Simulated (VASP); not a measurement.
## Re8B15 (a cell with a defect): single point with PBE

Crystal: Re8B15 (a cell with a defect).

```xyz
23
Lattice="2.8893 5.0044 0.0000 -2.8893 5.0044 0.0000 0.0000 0.0000 7.4505" Properties=species:S:1:pos:R:3 pbc="T T T"
Re   -0.0028    1.6564    1.8636
Re   -0.0028    3.3458    5.5584
Re   -1.4658    4.1907    1.8635
Re   -1.4601    5.8407    5.6002
Re    1.4602    4.1907    1.8634
Re    1.4548    5.8408    5.6001
Re   -0.0029    6.6822    1.8863
Re   -0.0026    8.3651    5.6002
B    -0.0027    1.6648    4.0803
B    -0.0026    3.3458    0.3815
B    -0.0027    1.6842    7.1102
B    -1.4584    4.1863    4.0804
B    -1.4485    5.8474    0.3560
B    -1.4416    4.1765    7.1104
B    -1.4448    5.8496    3.3924
B     1.4531    4.1864    4.0803
B     1.4432    5.8474    0.3559
B     1.4361    4.1767    7.1101
B     1.4393    5.8495    3.3924
B    -0.0028    6.6823    4.0884
B    -0.0027    8.3515    0.3561
B    -0.0027    6.6821    7.1165
B    -0.0029    8.3474    3.3924
```

```yaml
Program: VASP 6.6.1
Task: single point
Functional: PBE
Potentials_or_basis: VASP PAW PBE potentials, release 64 (Re, B)
Cutoff: 520 eV
k_mesh: 3 × 3 × 2
Occupations: fermi-dirac, width 0.1 eV
Spin: no spin polarisation
```

```json
{
 "Pressure": "5.0 GPa",
 "Largest force": "0.034 eV/Å",
 "Band gap on the k mesh": "none (metal or under the smearing width)"
}
```

Forces in eV/Å, atoms in the order of the input:
```
Re   0.000  0.025  0.016
Re   0.003  0.003 -0.034
Re   0.020 -0.017  0.022
Re   0.003  0.004  0.001
Re  -0.019 -0.017  0.019
Re  -0.006 -0.001  0.002
Re   0.006  0.000  0.001
Re  -0.005 -0.005  0.002
B   -0.001  0.011 -0.024
B   -0.002  0.002 -0.016
B    0.001  0.010  0.021
B    0.008 -0.004 -0.025
B   -0.002  0.001 -0.014
B    0.007 -0.005  0.018
B   -0.001 -0.003  0.013
B   -0.011 -0.005 -0.021
B   -0.002  0.002 -0.013
B   -0.005 -0.006  0.021
B    0.001  0.001  0.012
B    0.001  0.001 -0.014
B   -0.001  0.003 -0.015
B    0.001  0.001  0.019
B    0.004  0.000  0.012
```

Stress tensor (GPa, compression positive):
```
3.33 0.00 0.00
0.00 3.34 0.00
0.00 0.00 8.33
```

Levels at points of the mesh, in eV from the Fermi level:
```tsv
k point	band 48	band 49	band 50	band 51	band 52	band 53
(0.00, 0.00, 0.00)	-0.91	-0.21	-0.21	-0.01	0.40	0.40
(0.00, 0.00, 0.50)	-0.39	-0.39	0.53	1.98	2.01	2.03
```

It took 14 min on 1 thread of AMD EPYC 7R13 Processor (Zen 3), with other jobs on the host, peak memory 0.35 GiB.

Caveat: the k mesh is coarse (spacing up to 0.42 Å⁻¹), so the values aren't converged. Spin-orbit coupling is left out, which matters for the levels of Re.
